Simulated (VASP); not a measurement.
# PtPb (P6_3/mmc) in VASP: further runs, part 2 of 2

VASP 6.6.1. The steps go on from the part before.

## 3. Relaxation of cell and atoms, PBEsol

This run uses another cell than the first one, of 21.97 Å³/atom, 0.997 times its volume.

The input, INCAR:

```
SYSTEM = PtPb
PREC     = Accurate       ! precision mode
ENCUT    = 600            ! plane-wave cutoff, eV
EDIFF    = 1E-6           ! SCF threshold, eV
ISMEAR   = 0              ! smearing method
SIGMA    = 0.1            ! smearing width, eV
LREAL    = .False.        ! projectors in reciprocal space
LASPH    = .True.         ! aspherical terms in the spheres
NELM     = 100            ! most SCF steps
ALGO     = Normal         ! electronic algorithm
ISIF     = 3              ! what is computed and relaxed
LWAVE    = .False.        ! write WAVECAR
LCHARG   = .False.        ! write CHGCAR
GGA      = PS             ! functional
IBRION   = 2              ! ionic algorithm
NSW      = 100            ! ionic steps
EDIFFG   = -0.005         ! ionic threshold
```

The input, KPOINTS:

```
regular mesh
0
Gamma
  12 12 6
  0 0 0
```

The input, POSCAR:

```
PtPb
1.0
    3.7619302099      0.0000000000      0.0000000000
   -1.8809651050      3.2579271290      0.0000000000
    0.0000000000      0.0000000000      7.1697548587
Pt Pb
2 2
Direct
    0.3333333333      0.6666666667      0.2500000000
    0.6666666667      0.3333333333      0.7500000000
    0.0000000000      0.0000000000      0.0000000000
    0.0000000000      0.0000000000      0.5000000000
```

Potentials or basis: VASP PAW PBE potentials, release 64 (Pt, Pb_d).

Command:

```sh
$ cat potpaw_PBE.64/Pt/POTCAR potpaw_PBE.64/Pb_d/POTCAR > POTCAR
$ mpirun -np 1 vasp_std > vasp.out
```

OUTCAR:

```text
SYSTEM = PtPb
   PREC = Accurate
   ENCUT = 600
   EDIFF = 1E-6
   ISMEAR = 0
   LREAL = .False.
   LASPH = .True.
   NELM = 100
   ISIF = 3
   GGA = PS
   IBRION = 2
   NSW = 100
   EDIFFG = -0.005

 ion  position               nearest neighbor table
   1  0.333  0.667  0.250-   3 2.82   4 2.82   3 2.82   4 2.82   3 2.82   4 2.82
   2  0.667  0.333  0.750-   3 2.82   4 2.82   3 2.82   4 2.82   3 2.82   4 2.82
   3  0.000  0.000  0.000-   1 2.82   2 2.82   1 2.82   2 2.82   2 2.82   1 2.82   4 3.58   4 3.58

   4  0.000  0.000  0.500-   1 2.82   2 2.82   1 2.82   2 2.82   2 2.82   1 2.82   3 3.58   3 3.58

  LATTYP: Found a hexagonal cell.
 ALAT       =     3.7619302099
 C/A-ratio  =     1.9058713104

  Lattice vectors:

 A1 = (   3.7619302099,   0.0000000000,   0.0000000000)
 A2 = (  -1.8809651050,   3.2579271290,   0.0000000000)
 A3 = (   0.0000000000,   0.0000000000,   7.1697548587)

Analysis of symmetry for initial positions (statically):
=====================================================================
 Subroutine PRICEL returns:
 Original cell was already a primitive cell.

 Routine SETGRP: Setting up the symmetry group for a
 hexagonal supercell.

 Subroutine GETGRP returns: Found 24 space group operations
 (whereof 12 operations were pure point group operations)
 out of a pool of 24 trial point group operations.

The static configuration has the point symmetry D_3d.
 The point group associated with its full space group is D_6h.

Analysis of symmetry for dynamics (positions and initial velocities):
=====================================================================
 Subroutine PRICEL returns:
 Original cell was already a primitive cell.

 Routine SETGRP: Setting up the symmetry group for a
 hexagonal supercell.

 Subroutine GETGRP returns: Found 24 space group operations
 (whereof 12 operations were pure point group operations)
 out of a pool of 24 trial point group operations.
[... 128 lines left out ...]
  Fermi-wavevector in a.u.,A,eV,Ry     =   1.338248  2.528921 24.366760  1.790906
  Thomas-Fermi vector in A             =   2.466733
   LORBIT       =      0    0 simple, 1 ext, 2 COOP (PROOUT), +10 PAW based schemes
   GGA     = PS    functional components
   LHFCALC =     F    Hartree Fock is set to
   AEXX    =    0.0000 exact exchange contribution
   IVDW    =     0    specifies the selected vdW correction
   LEPSILON=     F    determine dielectric tensor
   LRPA    =     F    only Hartree local field effects (RPA)
 conjugate gradient relaxation of ions
 non-spin polarized calculation
 Gauss-broadening in eV      SIGMA  =   0.10
  energy-cutoff  :      600.00
  volume of cell :       87.87
 maximum number of plane-waves:      2975
   NGX = 15   NGY = 15   NGZ = 29

--------------------------------------- Ionic step        1  -------------------------------------------

 number of electron      48.0000012 magnetization

 Free energy of the ion-electron system (eV)
  ---------------------------------------------------
  ext. energy  EPLUGINS =         0.00000000
  ---------------------------------------------------
  free energy    TOTEN  =       -21.51820071 eV

  energy without entropy =      -21.50855704  energy(sigma->0) =      -21.51337888

------------------------ aborting loop because EDIFF is reached ----------------------------------------

  FORCE on cell =-STRESS in cart. coord.  units (eV):
  Direction    XX          YY          ZZ          XY          YZ          ZX
  --------------------------------------------------------------------------------------
  -------------------------------------------------------------------------------------
  Total        0.2878639      0.2878639      0.6528012     -0.0000000     -0.0000000     -0.0000000
  in kB        5.2485751      5.2485751     11.9024167     -0.0000000     -0.0000000     -0.0000000
  external PRESSURE =       7.4665223 kB  Pullay stress =       0.0000000 kB
[... 253 lines left out ...]
--------------------------------------- Ionic step        8  -------------------------------------------

 number of electron      48.0000006 magnetization

 Free energy of the ion-electron system (eV)
  ---------------------------------------------------
  ext. energy  EPLUGINS =         0.00000000
  ---------------------------------------------------
  free energy    TOTEN  =       -21.52099760 eV

  energy without entropy =      -21.51019799  energy(sigma->0) =      -21.51559780

 E-fermi :   8.2868     XC(G=0): -11.5863

 val. band max:        8.2367173859   @ k =   0.2500   0.0833   0.1667
 cond. band min:       8.2878319906   @ k =   0.0833   0.0833   0.3333
 fundamental gap:      0.0511146046
 Fermi energy:         8.2867726518

 k-point     1 :       0.0000    0.0000    0.0000
  band No.  band energies     occupation
      1      -8.5321      2.00000
      2      -8.4816      2.00000
      3      -8.4816      2.00000
      4      -8.4531      2.00000
      5      -8.4531      2.00000
      6      -8.3884      2.00000
[... 733 lines left out ...]
     27      11.4048      0.00000
     28      12.0952      0.00000

 [... further k-points ...]
[... 5 lines left out ...]
  --------------------------------------------------------------------------------------
  -------------------------------------------------------------------------------------
  Total        0.0122478      0.0122478      0.0182000     -0.0000000      0.0000000      0.0000000
  in kB        0.2223967      0.2223967      0.3304770     -0.0000000      0.0000000      0.0000000
  external PRESSURE =       0.2584235 kB  Pullay stress =       0.0000000 kB
[... 19 lines left out ...]
  FREE ENERGIE OF THE ION-ELECTRON SYSTEM (eV)
  ---------------------------------------------------
  free  energy   TOTEN  =       -21.5209976015 eV

  energy  without entropy=      -21.5101979923  energy(sigma->0) =      -21.51559780

 reached required accuracy - stopping structural energy minimisation
```

OSZICAR:

```text
N       E                     dE             d eps       ncg     rms          rms(c)
DAV:   1     0.553189650997E+03    0.55319E+03   -0.25343E+04  4256   0.223E+03
DAV:   2     0.382201878277E+02   -0.51497E+03   -0.49830E+03  4396   0.546E+02
DAV:   3    -0.194606841180E+02   -0.57681E+02   -0.53635E+02  5340   0.196E+02
DAV:   4    -0.218419121020E+02   -0.23812E+01   -0.23343E+01  5216   0.385E+01
[... 62 lines left out ...]
DAV:   2    -0.215214838959E+02    0.11657E-02   -0.36994E-03  5828   0.705E-01    0.119E-01
DAV:   3    -0.215210712591E+02    0.41264E-03   -0.63159E-04  6420   0.308E-01    0.470E-02
DAV:   4    -0.215209998641E+02    0.71395E-04   -0.16359E-04  6136   0.137E-01    0.126E-02
DAV:   5    -0.215209978202E+02    0.20439E-05   -0.29200E-05  5160   0.578E-02    0.353E-03
DAV:   6    -0.215209976015E+02    0.21875E-06   -0.77658E-07  2272   0.134E-02
   8 F= -.21520998E+02 E0= -.21515598E+02  d E =-.963164E-03
```

CONTCAR:

```text
PtPb
   1.00000000000000
     3.7465408454855806    0.0000000000002384    0.0000000000000000
    -1.8732704227923789    3.2445995484693602   -0.0000000000000000
     0.0000000000000000    0.0000000000000000    7.2585283290457703
  Pt              Pb
     2     2
Direct
     0.3333333332999970    0.6666666667000030    0.2500000000000000
     0.6666666667000030    0.3333333332999970    0.7500000000000000
     0.0000000000000000    0.0000000000000000    0.0000000000000000
     0.0000000000000000    0.0000000000000000    0.5000000000000000

  0.00000000E+00  0.00000000E+00  0.00000000E+00
  0.00000000E+00  0.00000000E+00  0.00000000E+00
  0.00000000E+00  0.00000000E+00  0.00000000E+00
  0.00000000E+00  0.00000000E+00  0.00000000E+00
```

Wall time 11 min (1 thread of AMD EPYC 7R43 (Zen 3), shared host); peak memory 0.34 GiB.

Results:

```yaml
Free_energy: -21.5210 eV
Relaxed_volume: 22.06 Å³/atom
Relaxed_cell: a = 3.747 Å, b = 3.747 Å, c = 7.259 Å, α = 90.00°, β = 90.00°, γ = 120.00°
Space_group_after_relaxing_to_0.05_Å: P6_3/mmc (No. 194)
Energy_gained_by_relaxing: 0.7 meV/atom
Ionic_steps: 8
Pressure_after_relaxing: 0.0 GPa
Band_gap_on_the_k_mesh: none (metal or under the smearing width)
```

Step by step:
```csv
step,energy change (eV),largest force (eV/Å),pressure (GPa),volume (Å³)
1,0.0000,0.0000,0.75,87.87
2,-0.0002,0.0000,-0.82,89.18
3,-0.0018,0.0000,-0.07,88.55
4,-0.0021,0.0000,-0.06,88.49
5,-0.0027,0.0000,-0.01,88.34
6,-0.0027,0.0000,0.01,88.28
7,-0.0028,0.0000,0.05,88.17
8,-0.0028,0.0000,0.03,88.23
```

Final structure:
```xyz
4
Lattice="3.7465 0.0000 0.0000 -1.8733 3.2446 0.0000 0.0000 0.0000 7.2585" Properties=species:S:1:pos:R:3 pbc="T T T"
Pt    0.0000    2.1631    1.8146
Pt    1.8733    1.0815    5.4439
Pb    0.0000    0.0000    0.0000
Pb    0.0000    0.0000    3.6293
```

Caveat: the PAW data sets were made with another functional, which shifts forces and pressure a little. The run has no spin-orbit coupling, so splittings on Pb, Pt are missing.

## 4. Single point, PBEsol

The input, INCAR:

```
PREC = Accurate
ENCUT = 520
EDIFF = 1E-7
ISMEAR = 0
SIGMA = 0.15
LREAL = F
LASPH = T
NELM = 100
ALGO = Normal
ISIF = 2
LWAVE = F
LCHARG = T
GGA = PS
LELF = T
LVHAR = T
NBANDS = 32
```

The input, KPOINTS:

```
regular mesh
0
Gamma
  12 12 8
```

The input, POSCAR:

```
PtPb
1.0
    3.7431329980      0.0000000000      0.0000000000
   -1.8715664990      3.2416482660      0.0000000000
    0.0000000000      0.0000000000      7.2661394840
Pt Pb
2 2
Direct
    0.3333333333      0.6666666667      0.2500000000
    0.6666666667      0.3333333333      0.7500000000
    0.0000000000      0.0000000000      0.0000000000
    0.0000000000      0.0000000000      0.5000000000
```

Potentials or basis: VASP PAW PBE potentials, release 64 (Pt, Pb_d).

Command:

```sh
$ cat potpaw_PBE.64/Pt/POTCAR potpaw_PBE.64/Pb_d/POTCAR > POTCAR
$ mpirun -np 1 vasp_std > vasp.out
```

OUTCAR:

```text
PREC = Accurate
   ENCUT = 520
   EDIFF = 1E-7
   ISMEAR = 0
   LREAL = F
   LASPH = T
   NELM = 100
   ISIF = 2
   GGA = PS

 ion  position               nearest neighbor table
   1  0.333  0.667  0.250-   3 2.82   4 2.82   3 2.82   4 2.82   3 2.82   4 2.82
   2  0.667  0.333  0.750-   3 2.82   4 2.82   3 2.82   4 2.82   3 2.82   4 2.82
   3  0.000  0.000  0.000-   1 2.82   2 2.82   1 2.82   2 2.82   2 2.82   1 2.82   4 3.63   4 3.63

   4  0.000  0.000  0.500-   1 2.82   2 2.82   1 2.82   2 2.82   2 2.82   1 2.82   3 3.63   3 3.63

[... 1038 lines left out ...]

 [... further k-points ...]
[... 5 lines left out ...]
  --------------------------------------------------------------------------------------
  -------------------------------------------------------------------------------------
  Total       -0.0477255     -0.0477255      0.0291731      0.0000000      0.0000000      0.0000000
  in kB       -0.8672730     -0.8672730      0.5301365      0.0000000      0.0000000      0.0000000
  external PRESSURE =      -0.4014698 kB  Pullay stress =       0.0000000 kB

 VOLUME and BASIS-vectors are now :
 -----------------------------------------------------------------------------
  energy-cutoff  :      520.00
  volume of cell :       88.17
      direct lattice vectors                 reciprocal lattice vectors
     3.743132998  0.000000000  0.000000000     0.267155883  0.154242521  0.000000000
    -1.871566499  3.241648266  0.000000000     0.000000000  0.308485042  0.000000000
     0.000000000  0.000000000  7.266139484     0.000000000  0.000000000  0.137624663

 POSITION                                       TOTAL-FORCE (eV/Angst)
 -----------------------------------------------------------------------------------
     -0.00000      2.16110      1.81653         0.000000      0.000000      0.000000
      1.87157      1.08055      5.44960        -0.000000     -0.000000      0.000000
      0.00000      0.00000      0.00000        -0.000000      0.000000      0.000000
      0.00000      0.00000      3.63307        -0.000000      0.000000      0.000000
 -----------------------------------------------------------------------------------
    total drift:                                0.000000     -0.000000      0.000000

  FREE ENERGIE OF THE ION-ELECTRON SYSTEM (eV)
  ---------------------------------------------------
  free  energy   TOTEN  =       -21.5303215152 eV

  energy  without entropy=      -21.5112940202  energy(sigma->0) =      -21.52080777
```

OSZICAR:

```text
N       E                     dE             d eps       ncg     rms          rms(c)
DAV:   1     0.516223278087E+03    0.51622E+03   -0.22749E+04  6088   0.176E+03
DAV:   2     0.244528037675E+02   -0.49177E+03   -0.46227E+03  6520   0.471E+02
DAV:   3    -0.203021822865E+02   -0.44755E+02   -0.42430E+02  7328   0.162E+02
DAV:   4    -0.218547240460E+02   -0.15525E+01   -0.15486E+01  7144   0.304E+01
DAV:   5    -0.219340991642E+02   -0.79375E-01   -0.79368E-01  8944   0.676E+00    0.768E+00
DAV:   6    -0.216097250125E+02    0.32437E+00   -0.90758E-01  7096   0.728E+00    0.376E+00
DAV:   7    -0.215457847387E+02    0.63940E-01   -0.11673E-01  8328   0.408E+00    0.192E+00
DAV:   8    -0.215312375938E+02    0.14547E-01   -0.42702E-02  7936   0.150E+00    0.319E-01
DAV:   9    -0.215304084997E+02    0.82909E-03   -0.57283E-03  7856   0.981E-01    0.984E-02
DAV:  10    -0.215303212942E+02    0.87206E-04   -0.39232E-04  8320   0.206E-01    0.264E-02
DAV:  11    -0.215303212716E+02    0.22579E-07   -0.17731E-05  7904   0.366E-02    0.379E-03
DAV:  12    -0.215303217036E+02   -0.43203E-06   -0.17365E-06  7480   0.115E-02    0.199E-03
DAV:  13    -0.215303215674E+02    0.13622E-06   -0.94403E-08  4800   0.223E-03    0.519E-04
DAV:  14    -0.215303215152E+02    0.52196E-07   -0.16181E-08  3992   0.136E-03
   1 F= -.21530322E+02 E0= -.21520808E+02  d E =-.190275E-01
```

Wall time 2.8 min (1 thread of AMD EPYC 7R43 (Zen 3), shared host); peak memory 0.32 GiB.

What came out:

```yaml
Free_energy: -21.5303 eV
Pressure: 0.0 GPa
Band_gap_on_the_k_mesh: none (metal or under the smearing width)
```

Stress tensor (GPa, compression positive):
```
-0.09  0.00  0.00
 0.00 -0.09  0.00
 0.00  0.00  0.05
```

Caveat: the PAW data sets were made with another functional, which shifts forces and pressure a little. Spin-orbit coupling is left out, which matters for the levels of Pb, Pt.

## 5. Summary

```tsv
task	cell	k mesh	cutoff (eV)	smearing	gap on the mesh (eV)	pressure (GPa)
single point	P6_3/mmc, 22.04 Å³/atom	12 × 12 × 6	520	gaussian 0.1 eV	none	0.0
relaxation of cell and atoms	relaxed	12 × 12 × 6	600	gaussian 0.1 eV	none	0.0
single point	P6_3/mmc, 22.04 Å³/atom	12 × 12 × 8	520	gaussian 0.15 eV	none	0.0
```

Alike in all rows: level PBEsol; potentials or basis VASP PAW PBE potentials, release 64 (Pt, Pb_d); no spin polarisation.

Caveats: the PAW data sets were made with another functional, which shifts forces and pressure a little.

Absolute energies hang on the potentials; compare differences alone.
